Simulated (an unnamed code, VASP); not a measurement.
# HfO2 in two plane-wave programs, part 3 of 3

Aim: how closely do two programs agree when they are given the same cell, functional and k mesh? The cell is taken from a series of runs on this material, whose earlier steps may have relaxed, scaled, displaced or heated it; both programs get it as it stands.

VASP 6.6.1 and the unnamed code.

So far: The starting structure; VASP: zone-centre phonons, LDA.

## (3) the unnamed code: zone-centre phonons, LDA

Level of this step: the unnamed code beside VASP: Kohn-Sham DFT, plane waves, LDA (unnamed code).

The unnamed code runs on its PAW soft_1 files.

The same cell, functional (in two slightly different forms) and mesh now go to the unnamed code, which takes its cutoff from its data sets.

File input.yaml:

```yaml
crystal:
  lattice:
    - [0.0, 2.4756032454, 2.4756032454]
    - [2.4756032454, 0.0, 2.4756032454]
    - [2.4756032454, 2.4756032454, 0.0]
  atoms:
    - { symbol: Hf, position: [0.0, 0.0, 0.0] }
    - { symbol: O, position: [0.25, 0.25, 0.25] }
    - { symbol: O, position: [0.75, 0.75, 0.75] }
kpoints:
  mp_grid: { grid: [8, 8, 8] }
hamiltonian:
  xc: lda
  pseudopotentials: { kind: paw, paw: { folder: soft_1 }, xc_functional: pbe }
scf:
  occupations: { method: fixed }
output:
  eigenvalues: true
phonons:
  method: dfpt
  dielectric: true
  rigid_motions: translations
  qmesh: [4, 4, 4]
  temperatures: { t_max: 1000, t_step: 50 }
  qpath:
    path:
      - [[0.0, 0.0, 0.0], [0.5, 0.0, 0.5], [0.625, 0.25, 0.625]]
      - [[0.375, 0.375, 0.75], [0.0, 0.0, 0.0], [0.5, 0.5, 0.5], [0.5, 0.25, 0.75], [0.5, 0.0, 0.5]]
    npoints: 10
```

The run is started by

```bash
> dft run input.yaml --threads 4 --pin off --max-ram 10240MiB --backend cpu --events-out ev --progress --plain --runs-dir out
```

Numbers of over 12 decimals in the logs are rounded to 6 here.

Output:

```text
Warning: phonons: the dynamical matrix that this run interpolates holds no multipole term above the dipole-dipole one, and a site of this crystal is no centre of inversion, so its interpolated transverse optical and acoustic branches and sound speeds can stay off near Gamma, and the density of states and the thermodynamics with them. What a run solves at a wave vector of phonons.qpoints, Gamma apart, where the deck admits one, is free of this, and under fd what a larger phonons.supercell samples
Engine: dft, aarch64-unknown-linux-gnu
Pseudopotentials: kind: paw
Pseudopotential: Hf, paw, valence charge 26, recommended cutoff 420 eV (normal), soft_1/Hf.paw
Pseudopotential: O, paw, valence charge 6, recommended cutoff 420 eV (normal), soft_1/O.paw
Functional definition: SPW92
  exchange = slater_x
  correlation = pw_c
Crystal: 3 atoms, lattice volume = 30.344 Å³
Basis set: ecut = 420 eV, 609 PW (Γ), exchange–correlation on 48×48×48 points (8 copies of the dense FFT grid, shifted against one another)
Bands: 23, of which v1, the nominal top of the filled ones, is band 19 counted from 1 (18 counted from 0)
Symmetry: 48 space group operations
k-points: 95 of 512 (irreducible under 4 space group operations, time reversal used)
Non-local potential: Hf, projectors of the file, l = 0: 3, l = 1: 2, l = 2: 2, l = 3: 3
Non-local potential: O, projectors of the file, l = 0: 2, l = 1: 2, l = 2: 1
PAW form: soft (Blöchl's): semilocal exchange-correlation on the pseudo side does not see the compensation charge
PAW frozen core: Hf, regenerated for the run's functional, and the local potential with it (the file was generated under x = pbe(κ = 0.804, μ = 0.219515), c = pbe(β = 0.066725))
PAW frozen core: O, regenerated for the run's functional, and the local potential with it (the file was generated under x = pbe(κ = 0.804, μ = 0.219515), c = pbe(β = 0.066725))
PAW one-centre angular grid: Hf, 590 points (default); XC on 64 Gauss nodes
PAW one-centre angular grid: O, 110 points (default); XC on 64 Gauss nodes
Initial density: superposition of atomic densities (chi_scale 0.1, normalization cell, long waves kept (reshape's long-wave potential 0.00 eV rms))
Initial wavefunctions: pseudopotential atomic-orbital guess
Functional: x = slater, c = lda
SCF iter   1: F=—  HF=-16594.298470 eV  |F-HF|=—  |Δ(HF+E_count)|=         —  Δρ=9.11e-2  dr2=1.95e0  ethr=3.10e-3  ⟨swp⟩=4.1  Hψ=7290  notcnv=0  defer=178
preconditioner: auto → none  [insulator: Δε(μ)=3.216 eV  Ē_g=19.592 eV  n_scr=14 (ndim 8)  ℏωp=40.4 eV  f_vac=0.000  ε∞_Penn≈5.3]
SCF iter   2: F=—  HF=-16593.682969 eV  |F-HF|=—  |Δ(HF+E_count)|=   6.16e-1  Δρ=3.45e-2  dr2=2.91e-1  ethr=3.10e-3  ⟨swp⟩=2.4  Hψ=5133  notcnv=0  defer=169
SCF iter   3: F=—  HF=-16593.615877 eV  |F-HF|=—  |Δ(HF+E_count)|=   6.71e-2  Δρ=2.54e-2  dr2=1.10e-1  ethr=7.65e-4  ⟨swp⟩=2.1  Hψ=3809  notcnv=0  defer=190
SCF iter   4: F=—  HF=-16593.591558 eV  |F-HF|=—  |Δ(HF+E_count)|=   2.43e-2  Δρ=5.50e-3  dr2=4.55e-3  ethr=2.89e-4  ⟨swp⟩=2.5  Hψ=4328  notcnv=0  defer=190
SCF iter   5: F=—  HF=-16593.593644 eV  |F-HF|=—  |Δ(HF+E_count)|=   2.09e-3  Δρ=2.66e-3  dr2=6.92e-4  ethr=1.20e-5  ⟨swp⟩=2.0  Hψ=4516  notcnv=0  defer=190
SCF iter   6: F=—  HF=-16593.593982 eV  |F-HF|=—  |Δ(HF+E_count)|=   3.38e-4  Δρ=2.28e-4  dr2=4.78e-6  ethr=1.82e-6  ⟨swp⟩=2.0  Hψ=3543  notcnv=0  defer=186
SCF iter   7: F=—  HF=-16593.593985 eV  |F-HF|=—  |Δ(HF+E_count)|=   3.25e-6  Δρ=1.20e-5  dr2=1.50e-8  ethr=1.26e-8  ⟨swp⟩=3.0  Hψ=4178  notcnv=0  defer=4
SCF iter   8: F=—  HF=-16593.593986 eV  |F-HF|=—  |Δ(HF+E_count)|=   5.09e-7  Δρ=1.46e-6  dr2=2.21e-10  ethr=3.94e-11  ⟨swp⟩=3.1  Hψ=4708  notcnv=0  defer=1
SCF iter   9: F=-16593.593986 eV  HF=-16593.593986 eV  |F-HF|=1.82e-11  |Δ(HF+E_count)|=  7.28e-12  Δρ=1.76e-7  dr2=2.96e-12  ethr=1.00e-12  ⟨swp⟩=8.4  Hψ=14382  notcnv=0
SCF 1 converged in 9 iterations: F = -16593.593986 eV  dr2 = 2.96e-12
  greatest PAW one-centre occupation: 0.999 electrons in one spin orbital (limit 2), on the Hf atom at site 0 (counted from 0), in its partial waves of l = 3
DFPT response loops at Γ: preconditioner auto → none (the input reference at scf.mixing.eps_inf says where Resta's filter doesn't serve); β = 0.50; Broyden in place of MSR1
NSCF: frozen V_eff on 29 k-points
NSCF: frozen V_eff on 576 k-points
DFPT response loops at q = (0, 0, 0.25) (fractional): mixed as the last ones told, above
NSCF: frozen V_eff on 300 k-points
DFPT response loops at q = (0, 0, -0.5) (fractional): preconditioner auto → Resta (q_TF=auto, 2.833 Å⁻¹)  ε∞=4.0 (no band partly filled); β = 1.00, the filter's whole step (`scf.mixing.beta` (0.50) is not read by the response loops at its default; to damp them type it under 1.00, their step now; it binds the ground state too); Broyden in place of MSR1
NSCF: frozen V_eff on 328 k-points
DFPT response loops at q = (0, 0.25, 0.25) (fractional): preconditioner auto → none (the input reference at scf.mixing.eps_inf says where Resta's filter doesn't serve); β = 0.50; Broyden in place of MSR1
NSCF: frozen V_eff on 1024 k-points
DFPT response loops at q = (0, 0.25, -0.5) (fractional): mixed as the last ones told, above
NSCF: frozen V_eff on 576 k-points
[...]
E_ewald      = -5828.756722
  E_core_change = 2.650931  (= ΣΔE_core)
  E_smearing   = -0.000000  (= −TS)
  E_closure    = -0.000000  (closes the sum)
  Σ components = -16593.593986   (vs F -16593.593986, Δ=0.00e0)
--- Band table (eV; the first three rows and the last of 95) ---
  k-point 0: bands = [... 15 lower, 9.9083, 15.1770, 15.1770, 15.1770, 19.6615, 19.6615, 22.0026, 27.0938]
  k-point 1: bands = [... 15 lower, 10.4258, 14.7093, 14.8479, 14.8479, 20.0089, 20.0089, 22.5974, 26.2614]
  k-point 2: bands = [... 15 lower, 11.5715, 13.7613, 14.2769, 14.2769, 20.5147, 20.5147, 23.1355, 25.6760]
  k-point 94: bands = [... 15 lower, 13.0591, 13.0591, 14.2382, 15.6063, 20.7348, 21.1197, 23.4745, 23.4745]
--- Phonons (Γ-DFPT): 2 representative perturbations + reference, on 95 of 512 k-points (Σ response iterations 8) ---
  k mesh reduced under 4 symmetry operations, with k and −k counted as one. Each operation leaves every solved perturbation unchanged. A smaller set is not considered because the run solves the response to a homogeneous field
  ASR residual: 6.836e-5 → 0.000e0 eV/Å²; symmetrization residual: 2.045e-6 eV/Å²
  ASR residual per site (eV/Å²): 1.89e-5 6.84e-5 6.84e-5
  Γ frequencies (cm⁻¹): 0.00 0.00 0.00 279.20 279.20 279.20 624.37 624.37 624.37
  ε∞ (high-frequency dielectric tensor):
        5.389977     0.000000     0.000000
        0.000000     5.389977     0.000000
        0.000000    -0.000000     5.389977
  ε⁰ (static dielectric tensor: ions relaxed, cell fixed):
       29.482985    -0.000000     0.000000
       -0.000000    29.482985    -0.000000
        0.000000    -0.000000    29.482985
  ε⁰ − ε∞ (ionic part):
       24.093008    -0.000000     0.000000
       -0.000000    24.093008    -0.000000
        0.000000    -0.000000    24.093008
  softest optical mode at Γ: 279.20 cm⁻¹; the repairs (sum rule, projections) moved no ω² at Γ by more than (1.21 cm⁻¹)²
  Born effective charges Z* (e; rows j = field, columns β = displacement):
    site 0:
         5.60577   -0.00000    0.00000
         0.00000    5.60577    0.00000
        -0.00000   -0.00000    5.60577
    site 1:
        -2.80288    0.00000   -0.00000
        -0.00000   -2.80288   -0.00000
        -0.00000    0.00000   -2.80288
    site 2:
        -2.80288    0.00000   -0.00000
        -0.00000   -2.80288   -0.00000
         0.00000    0.00000   -2.80288
  Z* charge neutrality: 2.294e-5 e pre-enforcement
  k-mesh period / interband length: 28.0 Å / 1.34 Å = 20.83 at k = (0.0000, 0.0000, 0.0000), direct gap 4.484 eV — 14 or more, which is no proof of convergence
  optical modes at Γ without the LO–TO term, one row a degenerate level:
      ω (cm⁻¹)  modes    IR ((D/Å)²/amu)
        279.20      3            80.1578
        624.37      3             0.0000
  optical modes at Γ + LO–TO along q̂ = [1.0000, 0.0000, 0.0000]:
      ω (cm⁻¹)  modes    IR ((D/Å)²/amu)
        279.20      2            53.4385
        624.37      3             0.0000
        652.98      1            26.7193
  optical modes at Γ + LO–TO along q̂ = [0.0000, 1.0000, 0.0000]:
      ω (cm⁻¹)  modes    IR ((D/Å)²/amu)
        279.20      2            53.4385
        624.37      3             0.0000
        652.98      1            26.7193
  optical modes at Γ + LO–TO along q̂ = [0.0000, 0.0000, 1.0000]:
      ω (cm⁻¹)  modes    IR ((D/Å)²/amu)
        279.20      2            53.4385
        624.37      3             0.0000
        652.98      1            26.7193
--- Phonons (arbitrary-q DFPT): 8 irreducible q on the 4×4×4 mesh ---
  q = [0.0000, 0.0000, 0.0000] (star 1, of the zone-centre solve; hermiticity 2.43e-7, symmetrization 3.10e-8): -0.00 -0.00 -0.00 279.20 279.20 279.20 624.37 624.37 624.37
  q = [0.0000, 0.0000, 0.2500] (star 8, 2 solved perturbations on 288 of 512 k-point pairs; hermiticity 2.24e-8, symmetrization 5.00e-11): 84.52 84.52 160.39 359.68 359.68 576.79 598.67 598.67 642.88
  q = [0.0000, 0.0000, -0.5000] (star 4, 2 solved perturbations on 150 of 512 k-point pairs; hermiticity 6.45e-6, symmetrization 3.23e-6): 100.27 100.27 216.94 441.14 441.14 531.27 557.67 557.67 627.98
  q = [0.0000, 0.2500, 0.2500] (star 6, 4 solved perturbations in 528 linear systems a pass and spin channel, the states on 164 of 512 k-point pairs; hermiticity 2.90e-8, symmetrization 2.19e-10): 83.89 83.89 208.43 295.91 295.91 472.69 617.19 617.19 693.16
  q = [0.0000, 0.2500, -0.5000] (star 24, 4 solved perturbations in 1600 linear systems a pass and spin channel, the states on 512 of 512 k-point pairs; hermiticity 2.66e-8, symmetrization 6.97e-10): 105.92 143.37 213.20 303.01 379.25 392.46 583.47 607.75 696.64
  q = [0.0000, 0.2500, -0.2500] (star 12, 4 solved perturbations in 904 linear systems a pass and spin channel, the states on 288 of 512 k-point pairs; hermiticity 4.61e-6, symmetrization 2.30e-6): 102.31 133.11 206.21 268.00 459.50 493.37 520.38 622.91 671.18
  q = [0.0000, -0.5000, -0.5000] (star 3, 4 solved perturbations in 308 linear systems a pass and spin channel, the states on 95 of 512 k-point pairs; hermiticity 7.16e-8, symmetrization 3.61e-8): -195.47 112.59 112.59 268.60 352.07 352.07 600.63 600.63 733.83
  q = [0.2500, -0.5000, -0.2500] (star 6, 4 solved perturbations in 502 linear systems a pass and spin channel, the states on 164 of 512 k-point pairs; hermiticity 2.85e-6, symmetrization 1.43e-6): 117.08 121.40 201.13 201.13 287.05 502.78 502.78 641.40 706.91
  sum rule: each row above includes the acoustic sum rule's correction from the zone centre's row sums; it moved no ω² by more than (1.08 cm⁻¹)²
  mesh force constants: q→R imaginary residual 5.34e-18; ASR residual 6.836e-5 → 0.000e0 eV/Å²; symmetrization residual 7.105e-15 eV/Å²
  interpolated dispersion: 63 rows × 9 modes
  density of states and harmonic sums: on the 24×24×24 q-mesh, interpolated from the force constants of a 4×4×4 supercell (with the dipole–dipole term)
  largest difference from the sums on the solved wave vectors: F 1.26e-2 eV, S 1.61e-5 and C_V 4.68e-6 eV/K
  zero-point energy: 0.211298 eV/cell   skipped modes (ω ≤ 0): 31, of them read as no rigid motion or as one in doubt: 28 (5.273e-2 modes/cell left out, lowest -195.47 cm⁻¹)   left out of the sums: 5.88e-3 of the cell's modes: C_V's classical limit lies that fraction below 3 k_B per atom; for a crystal, a wire or a layer, F and S can be off by more, and a phonons.interpolated_qmesh denser along its periods is the remedy for the sampling
[key lines of the parts left out:]
SCF converged after 9 iterations
Free energy (F): -16593.593986 eV
Fermi energy:    15.841285 eV
```

It took 92 s on 4 threads of Arm Neoverse V2, shared host; peak memory 1.2 GiB.

## (4) Comparison

Known differences besides the potentials themselves: fixed occupations in the unnamed code, narrow Gaussian smearing in VASP; VASP's run holds the zone centre alone; the data sets hold 38 valence electrons in the unnamed code (on its PAW soft_1 files) and 22 in VASP; the cutoff is 420 eV in the unnamed code and 600 eV in VASP; VASP's log shows a relativistic correction to its local exchange, the unnamed code's none. Total energies have different zeros and are not compared.

The two programs side by side:

```
                                     quantity  unnamed  VASP  difference
                                        ε∞ xx    5.39   5.32     +1.22 %
                                        ε∞ yy    5.39   5.32     +1.22 %
                                        ε∞ zz    5.39   5.32     +1.22 %
Born charge of Hf1 (mean of the diagonal) (e)    5.61   5.56       +0.04
 Born charge of O2 (mean of the diagonal) (e)   -2.80  -2.78       -0.02
                   optical mode 1 to 3 (cm⁻¹)   279.2  278.4     +0.29 %
                   optical mode 4 to 6 (cm⁻¹)   624.4  623.2     +0.18 %
```

Modes are paired by rising frequency, not by their patterns, so a pair may set unlike modes beside each other; they are those without the splitting of longitudinal modes.

## (5) Results

```
r.m.s. difference of the optical zone-centre modes, each program's sorted by frequency (zone-centre phonons, LDA) : 0.98 cm⁻¹
difference in ε∞ xx (zone-centre phonons, LDA)                                                                    : +1.2 %
```

What this shows: The r.m.s. difference of the optical zone-centre modes, each program's sorted by frequency is 0.98 cm⁻¹ (zone-centre phonons, LDA). The data sets hold unlike numbers of valence electrons (38 in the unnamed code and 22 in VASP), so part of the differences may come from the potentials. Among the rows given in per cent, the largest difference of the zone-centre phonons, LDA pair is in ε∞ xx, +1.2 %. How closely two codes agree says nothing of how well the functional describes the real material.

[Lines on the potential files, build, host, timing and source positions are cut from VASP's logs without a mark.]

[Logs are printed without paths, hosts, clocks, repeated set-up lines and the standing remarks that a program may print on its own settings, such as how far it seeks lower states.]

[Hosts, paths, dates, database ids (printed as entryN), source tags and the programs' standing remarks are cut or masked in the printed files.]

[VASP runs that did not converge can be left out without a line of their own.]
